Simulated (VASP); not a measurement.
# HfOs (Pm-3m) in VASP: further runs

Runs on HfOs. Level: r2SCAN. Tasks: single point.

All numbers are computed with VASP 6.6.1; they aren't measurements. Logs are shortened: lines on timing, memory, paths and dates and some standing lists are left out, and cuts for length are marked.

### Step 1. The cell of the first run

The structure is cubic, space group Pm-3m (No. 221). The conventional cell has a = 3.178 Å, b = 3.178 Å, c = 3.178 Å, α = 90.00°, β = 90.00°, γ = 90.00°. Within 3.6 Å of Hf (site symmetry m-3m) lie 8 Os at 2.75 Å and 6 Hf at 3.18 Å. Os (site symmetry m-3m) has 8 Hf at 2.75 Å and 6 Os at 3.18 Å within 3.6 Å.

### Step 2. Single point, r2SCAN

The input, POSCAR:

```
HfOs
1.0
    3.1776838800      0.0000000000      0.0000000000
    0.0000000000      3.1776838800      0.0000000000
    0.0000000000      0.0000000000      3.1776838800
Hf Os
1 1
Direct
    0.0000000000      0.0000000000      0.0000000000
    0.5000000000      0.5000000000      0.5000000000
```

The input, INCAR.step1:

```
SYSTEM = HfOs
PREC     = Accurate       ! precision mode
ENCUT    = 520            ! plane-wave cutoff, eV
ISMEAR   = -1             ! smearing method
SIGMA    = 0.1            ! smearing width, eV
LREAL    = .FALSE.        ! projectors in reciprocal space
LASPH    = .TRUE.         ! aspherical terms in the spheres
NELM     = 60             ! most SCF steps
NBANDS   = 16             ! bands
GGA      = PE             ! functional
ALGO     = Normal         ! electronic algorithm
EDIFF    = 1E-4           ! SCF threshold, eV
LWAVE    = .TRUE.         ! write WAVECAR
LCHARG   = .FALSE.        ! write CHGCAR
```

The input, INCAR.step2:

```
SYSTEM = HfOs
PREC     = Accurate       ! precision mode
ENCUT    = 520            ! plane-wave cutoff, eV
EDIFF    = 1E-6           ! SCF threshold, eV
ISMEAR   = -1             ! smearing method
SIGMA    = 0.1            ! smearing width, eV
LREAL    = .FALSE.        ! projectors in reciprocal space
LASPH    = .TRUE.         ! aspherical terms in the spheres
NELM     = 60             ! most SCF steps
ALGO     = Normal         ! electronic algorithm
ISIF     = 2              ! what is computed and relaxed
LWAVE    = .FALSE.        ! write WAVECAR
LCHARG   = .FALSE.        ! write CHGCAR
METAGGA  = R2SCAN         ! meta-GGA
LMIXTAU  = .TRUE.       
NBANDS   = 16             ! bands
ISTART   = 1
```

The input, KPOINTS:

```
regular mesh
0
G
  10 10 10
  0 0 0
```

Potentials or basis: VASP PAW PBE potentials, release 64 (Hf_pv, Os).

Launch:

```console
$ cat potpaw_PBE.64/Hf_pv/POTCAR potpaw_PBE.64/Os/POTCAR > POTCAR
$ cp INCAR.step1 INCAR
$ mpirun -np 1 vasp_std > vasp.out
$ cp INCAR.step2 INCAR
$ mpirun -np 1 vasp_std > vasp.out
```

OUTCAR:

```text
SYSTEM = HfOs
   PREC = Accurate
   ENCUT = 520
   EDIFF = 1E-6
   ISMEAR = -1
   LREAL = .FALSE.
   LASPH = .TRUE.
   NELM = 60
   ISIF = 2
   METAGGA = R2SCAN
   ISTART = 1

 ion  position               nearest neighbor table
   1  0.000  0.000  0.000-   2 2.75   2 2.75   2 2.75   2 2.75   2 2.75   2 2.75   2 2.75   2 2.75

   2  0.500  0.500  0.500-   1 2.75   1 2.75   1 2.75   1 2.75   1 2.75   1 2.75   1 2.75   1 2.75

  LATTYP: Found a simple cubic cell.
 ALAT       =     3.1776838800

  Lattice vectors:

 A1 = (   3.1776838800,   0.0000000000,   0.0000000000)
 A2 = (   0.0000000000,   3.1776838800,   0.0000000000)
 A3 = (   0.0000000000,   0.0000000000,   3.1776838800)

Analysis of symmetry for initial positions (statically):
=====================================================================
 Subroutine PRICEL returns:
 Original cell was already a primitive cell.

 Routine SETGRP: Setting up the symmetry group for a
 simple cubic supercell.

 Subroutine GETGRP returns: Found 48 space group operations
 (whereof 48 operations were pure point group operations)
 out of a pool of 48 trial point group operations.

The static configuration has the point symmetry O_h .

Analysis of symmetry for dynamics (positions and initial velocities):
=====================================================================
 Subroutine PRICEL returns:
 Original cell was already a primitive cell.

 Routine SETGRP: Setting up the symmetry group for a
 simple cubic supercell.

 Subroutine GETGRP returns: Found 48 space group operations
 (whereof 48 operations were pure point group operations)
 out of a pool of 48 trial point group operations.

The dynamic configuration has the point symmetry O_h .

 Subroutine INISYM returns: Found 48 space group operations
 (whereof 48 operations are pure point group operations),
 and found     1 'primitive' translations

----------------------------------------------------------------------------------------

                                     Primitive cell

  volume of cell :      32.0872

  direct lattice vectors                    reciprocal lattice vectors
     3.177683880  0.000000000  0.000000000     0.314694613  0.000000000  0.000000000
     0.000000000  3.177683880  0.000000000     0.000000000  0.314694613  0.000000000
     0.000000000  0.000000000  3.177683880     0.000000000  0.000000000  0.314694613

  length of vectors
[... 75 lines left out ...]
   ICHARG =      0    charge: 1-file 2-atom 10-const
   ISPIN  =      1    spin polarized calculation?
   LNONCOLLINEAR =      F non collinear calculations
   LSORBIT =      F    spin-orbit coupling
   LASPH  =      T    aspherical Exc in radial PAW
   ENCUT  =  520.0 eV  38.22 Ry    6.18 a.u.   5.91  5.91  5.91*2*pi/ulx,y,z
   NELM   =     60;   NELMIN=  2; NELMDL=  0     # of ELM steps
   EDIFF  = 0.1E-05   stopping-criterion for ELM
   LREAL  =      F    real-space projection
   EDIFFG = 0.1E-04   stopping-criterion for IOM
   NSW    =      0    number of steps for IOM
[... 5 lines left out ...]
   TEBEG  =    0.0;   TEEND  =   0.0 temperature during run
   PSTRESS=    0.0 pullay stress
   NELECT =      18.0000    total number of electrons
   NUPDOWN=      -1.0000    fix difference up-down
   EMIN   =  10.00;   EMAX   =-10.00  energy-range for DOS
   EFERMI =   0.00;   METHOD = LEGACY
   ISMEAR =    -1;   SIGMA  =   0.10  broadening in eV -4-tet -1-fermi 0-gaus
   EFERMI_NEDOS =   21; number of points for ismear=-14 and -15
   IALGO  =     38    algorithm
   IMIX   =      4    mixing-type and parameters
     AMIX     =   0.40;   BMIX     =  1.00
     AMIX_MAG =   1.60;   BMIX_MAG =  1.00
  volume/ion in A,a.u.               =      16.04       108.27
  Fermi-wavevector in a.u.,A,eV,Ry     =   1.350170  2.551450 24.802847  1.822958
  Thomas-Fermi vector in A             =   2.477696
   LORBIT       =      0    0 simple, 1 ext, 2 COOP (PROOUT), +10 PAW based schemes
   METAGGA = R2SCAN    functional components
   LHFCALC =     F    Hartree Fock is set to
   AEXX    =    0.0000 exact exchange contribution
   IVDW    =     0    specifies the selected vdW correction
   LEPSILON=     F    determine dielectric tensor
   LRPA    =     F    only Hartree local field effects (RPA)
 non-spin polarized calculation
  energy-cutoff  :      520.00
  volume of cell :       32.09
 maximum number of plane-waves:       912
 NGX is ok and might be reduce to    24
   NGX = 11   NGY = 11   NGZ = 11

 number of electron      17.9999997 magnetization

 Free energy of the ion-electron system (eV)
  ---------------------------------------------------
  ext. energy  EPLUGINS =         0.00000000
  ---------------------------------------------------
  free energy    TOTEN  =       -99.74378373 eV

  energy without entropy =      -99.73386192  energy(sigma->0) =      -99.73882283

 E-fermi :   7.6457     XC(G=0): -14.1823

 val. band max:        7.5841089182   @ k =   0.4000   0.1000   0.0000
 cond. band min:       7.6459690959   @ k =   0.5000   0.4000   0.1000
 fundamental gap:      0.0618601776
 Fermi energy:         7.6456916399

 k-point     1 :       0.0000    0.0000    0.0000
  band No.  band energies     occupation
      1     -23.7699      2.00000
      2     -23.7699      2.00000
      3     -23.7699      2.00000
      4      -2.1827      2.00000
      5       1.6432      2.00000
      6       1.6432      2.00000
[... 433 lines left out ...]
      3     -23.7984      2.00000
      4       0.2273      2.00000
      5       2.8657      2.00000
      6       3.1381      2.00000
[... 8 lines left out ...]
     15      15.1443      0.00000
     16      19.8203      0.00000

 [... further k-points ...]

------------------------ aborting loop because EDIFF is reached ----------------------------------------

  FORCE on cell =-STRESS in cart. coord.  units (eV):
  Direction    XX          YY          ZZ          XY          YZ          ZX
  --------------------------------------------------------------------------------------
  -------------------------------------------------------------------------------------
  Total        3.0883122      3.0883122      3.0883122     -0.0000000     -0.0000000     -0.0000000
  in kB      154.2054459    154.2054459    154.2054459     -0.0000000     -0.0000000     -0.0000000
  external PRESSURE =     154.2054459 kB  Pullay stress =       0.0000000 kB

 VOLUME and BASIS-vectors are now :
 -----------------------------------------------------------------------------
  energy-cutoff  :      520.00
  volume of cell :       32.09
      direct lattice vectors                 reciprocal lattice vectors
     3.177683880  0.000000000  0.000000000     0.314694613  0.000000000  0.000000000
     0.000000000  3.177683880  0.000000000     0.000000000  0.314694613  0.000000000
     0.000000000  0.000000000  3.177683880     0.000000000  0.000000000  0.314694613

 POSITION                                       TOTAL-FORCE (eV/Angst)
 -----------------------------------------------------------------------------------
      0.00000      0.00000      0.00000         0.000000      0.000000      0.000000
      1.58884      1.58884      1.58884         0.000000      0.000000      0.000000
 -----------------------------------------------------------------------------------
    total drift:                                0.000000      0.000000     -0.000000

  FREE ENERGIE OF THE ION-ELECTRON SYSTEM (eV)
  ---------------------------------------------------
  free  energy   TOTEN  =       -99.7437837331 eV

  energy  without entropy=      -99.7338619195  energy(sigma->0) =      -99.73882283
```

Run time: 65 s. Hardware: 1 thread of Intel Xeon 8259CL, shared host; peak memory 0.17 GiB.

What came out:

```
Free energy            : -99.7438 eV
Pressure               : 15.4 GPa
Band gap on the k mesh : zero (bands 9 and 10 overlap by 1.76 eV)
```

Levels at points of the mesh, in eV from the Fermi level:
```tsv
k point	band 6	band 7	band 8	band 9	band 10	band 11	band 12	band 13
(0.00, 0.00, 0.00)	-6.00	-1.89	-1.89	-1.89	2.89	2.89	6.69	6.69
(0.50, 0.00, 0.00)	-4.06	-2.14	-2.14	-1.09	-0.91	1.35	1.46	1.46
(0.50, 0.50, 0.00)	-3.90	-3.90	0.74	0.85	0.85	0.92	3.66	6.77
(0.50, 0.50, 0.50)	-3.70	-2.36	-2.36	-2.36	0.86	0.86	4.92	7.03
```

Caveat: the cell stands under pressure; the PAW data sets were made with another functional, which shifts forces and pressure a little; spin-orbit coupling is left out, which moves the levels of the heavy elements.

### Step 3. Single point, r2SCAN

This run uses another cell than the first one, of 16.38 Å³/atom.

The input, POSCAR:

```
HfOs
1.0
    3.2000626700      0.0000000000      0.0000000000
    0.0000000000      3.2000626700      0.0000000000
    0.0000000000      0.0000000000      3.2000626700
Hf Os
1 1
Direct
    0.0000000000      0.0000000000      0.0000000000
    0.5000000000      0.5000000000      0.5000000000
```

The input, INCAR.step1:

```
ALGO = Normal
EDIFF = 1E-4
ENCUT = 520
GGA = PE
ISMEAR = -1
LASPH = T
LCHARG = F
LREAL = F
LWAVE = T
NBANDS = 16
NELM = 80
PREC = Accurate
SIGMA = 0.1
```

The input, INCAR.step2:

```
ALGO = Normal
EDIFF = 1E-6
ENCUT = 520
ISIF = 2
ISMEAR = -1
ISTART = 1
LASPH = T
LCHARG = F
LMIXTAU = T
LREAL = F
LWAVE = F
METAGGA = R2SCAN
NBANDS = 16
NELM = 80
PREC = Accurate
SIGMA = 0.1
```

The input, KPOINTS:

```
k-points
0
Gamma
  10 10 10
```

Potentials or basis: VASP PAW PBE potentials, release 64 (Hf_pv, Os).

Launch:

```console
$ cat potpaw_PBE.64/Hf_pv/POTCAR potpaw_PBE.64/Os/POTCAR > POTCAR
$ cp INCAR.step1 INCAR
$ mpirun -np 1 vasp_std > vasp.out
$ cp INCAR.step2 INCAR
$ mpirun -np 1 vasp_std > vasp.out
```

It took 72 s on 1 thread of Intel Xeon 8259CL, shared host; peak memory 0.17 GiB.

It converged, with:

| Quantity | Value |
| --- | --- |
| Free energy | -99.7964 eV |
| Pressure | 9.3 GPa |
| Band gap on the k mesh | zero (bands 9 and 10 overlap by 1.67 eV) |

Levels at points of the mesh, in eV from the Fermi level:
```csv
k point,band 5,band 6,band 7,band 8,band 9,band 10,band 11,band 12,band 13,band 14
"(0.00, 0.00, 0.00)",-5.83,-5.83,-1.85,-1.85,-1.85,2.84,2.84,6.53,6.53,6.53
"(0.50, 0.00, 0.00)",-4.78,-3.93,-2.11,-2.11,-1.01,-0.90,1.28,1.45,1.45,4.48
"(0.50, 0.50, 0.00)",-6.13,-3.79,-3.79,0.71,0.77,0.77,0.88,3.58,6.63,6.86
"(0.50, 0.50, 0.50)",-3.65,-3.65,-2.31,-2.31,-2.31,0.82,0.82,4.75,6.88,6.88
```

Caveat: the cell stands under pressure; the PAW data sets were made with another functional, which shifts forces and pressure a little; spin-orbit coupling is left out, which moves the levels of the heavy elements.

### Step 4. Single point, r2SCAN

This run uses another cell than the first one, of 16.73 Å³/atom.

The input, POSCAR:

```
HfOs
1.0
    3.2221327700      0.0000000000      0.0000000000
    0.0000000000      3.2221327700      0.0000000000
    0.0000000000      0.0000000000      3.2221327700
Hf Os
1 1
Direct
    0.0000000000      0.0000000000      0.0000000000
    0.5000000000      0.5000000000      0.5000000000
```

The input, INCAR.step1:

```
SYSTEM = HfOs
  PREC = Accurate
  ENCUT = 520
  ISMEAR = -1
  SIGMA = 0.1
  LREAL = .False.
  LASPH = .True.
  NELM = 100
  NBANDS = 16
  GGA = PE
  ALGO = Normal
  EDIFF = 1E-4
  LWAVE = .True.
  LCHARG = .False.
```

The input, INCAR.step2:

```
SYSTEM = HfOs
  PREC = Accurate
  ENCUT = 520
  EDIFF = 1E-6
  ISMEAR = -1
  SIGMA = 0.1
  LREAL = .False.
  LASPH = .True.
  NELM = 100
  ALGO = Normal
  ISIF = 2
  LWAVE = .False.
  LCHARG = .False.
  METAGGA = R2SCAN
  LMIXTAU = .True.
  NBANDS = 16
  ISTART = 1
```

The input, KPOINTS:

```
regular mesh
0
Gamma
  10 10 10
  0 0 0
```

Potentials or basis: VASP PAW PBE potentials, release 64 (Hf_pv, Os).

Launch:

```console
$ cat potpaw_PBE.64/Hf_pv/POTCAR potpaw_PBE.64/Os/POTCAR > POTCAR
$ cp INCAR.step1 INCAR
$ mpirun -np 1 vasp_std > vasp.out
$ cp INCAR.step2 INCAR
$ mpirun -np 1 vasp_std > vasp.out
```

OUTCAR:

```text
SYSTEM = HfOs
   PREC = Accurate
   ENCUT = 520
   EDIFF = 1E-6
   ISMEAR = -1
   LREAL = .False.
   LASPH = .True.
   NELM = 100
   ISIF = 2
   METAGGA = R2SCAN
   ISTART = 1

 ion  position               nearest neighbor table
   1  0.000  0.000  0.000-   2 2.79   2 2.79   2 2.79   2 2.79   2 2.79   2 2.79   2 2.79   2 2.79

   2  0.500  0.500  0.500-   1 2.79   1 2.79   1 2.79   1 2.79   1 2.79   1 2.79   1 2.79   1 2.79

  LATTYP: Found a simple cubic cell.
 ALAT       =     3.2221327700

[... 644 lines left out ...]

------------------------ aborting loop because EDIFF is reached ----------------------------------------

  FORCE on cell =-STRESS in cart. coord.  units (eV):
  Direction    XX          YY          ZZ          XY          YZ          ZX
  --------------------------------------------------------------------------------------
  -------------------------------------------------------------------------------------
  Total        0.7886973      0.7886973      0.7886973      0.0000000      0.0000000     -0.0000000
  in kB       37.7737992     37.7737992     37.7737992      0.0000000      0.0000000     -0.0000000
  external PRESSURE =      37.7737992 kB  Pullay stress =       0.0000000 kB

 VOLUME and BASIS-vectors are now :
 -----------------------------------------------------------------------------
  energy-cutoff  :      520.00
  volume of cell :       33.45
      direct lattice vectors                 reciprocal lattice vectors
     3.222132770  0.000000000  0.000000000     0.310353443  0.000000000  0.000000000
     0.000000000  3.222132770  0.000000000     0.000000000  0.310353443  0.000000000
     0.000000000  0.000000000  3.222132770     0.000000000  0.000000000  0.310353443

 POSITION                                       TOTAL-FORCE (eV/Angst)
 -----------------------------------------------------------------------------------
      0.00000      0.00000      0.00000         0.000000      0.000000      0.000000
      1.61107      1.61107      1.61107         0.000000      0.000000      0.000000
 -----------------------------------------------------------------------------------
    total drift:                                0.000000      0.000000     -0.000000

  FREE ENERGIE OF THE ION-ELECTRON SYSTEM (eV)
  ---------------------------------------------------
  free  energy   TOTEN  =       -99.8242715637 eV

  energy  without entropy=      -99.8142912539  energy(sigma->0) =      -99.81928141
```

It took 78 s on 1 thread of Intel Xeon 8259CL, shared host; peak memory 0.17 GiB.

What came out:

- Free energy: -99.8243 eV
- Pressure: 3.8 GPa
- Band gap on the k mesh: zero (bands 9 and 10 overlap by 1.58 eV)

Caveat: the cell stands under pressure; the PAW data sets were made with another functional, which shifts forces and pressure a little; spin-orbit coupling is left out, which moves the levels of the heavy elements.

### Step 5. Summary

| cell | gap on the mesh (eV) | pressure (GPa) |
| --- | --- | --- |
| a = 3.178 Å, 2 atoms | none | 15.4 |
| a = 3.200 Å, 2 atoms | none | 9.3 |
| a = 3.222 Å, 2 atoms | none | 3.8 |

Alike in all rows: task single point; level r2SCAN; potentials or basis VASP PAW PBE potentials, release 64 (Hf_pv, Os); no spin polarisation; k mesh 10 × 10 × 10; cutoff (eV) 520; smearing fermi-dirac 0.1 eV.

Caveats: the cell stands under pressure; the PAW data sets were made with another functional, which shifts forces and pressure a little; spin-orbit coupling is left out, which moves the levels of the heavy elements.

Total energies depend on the potentials used, so only differences within one code and one set of settings carry meaning.

The gap in the log of VASP goes by the Fermi energy; the results here count the filled bands.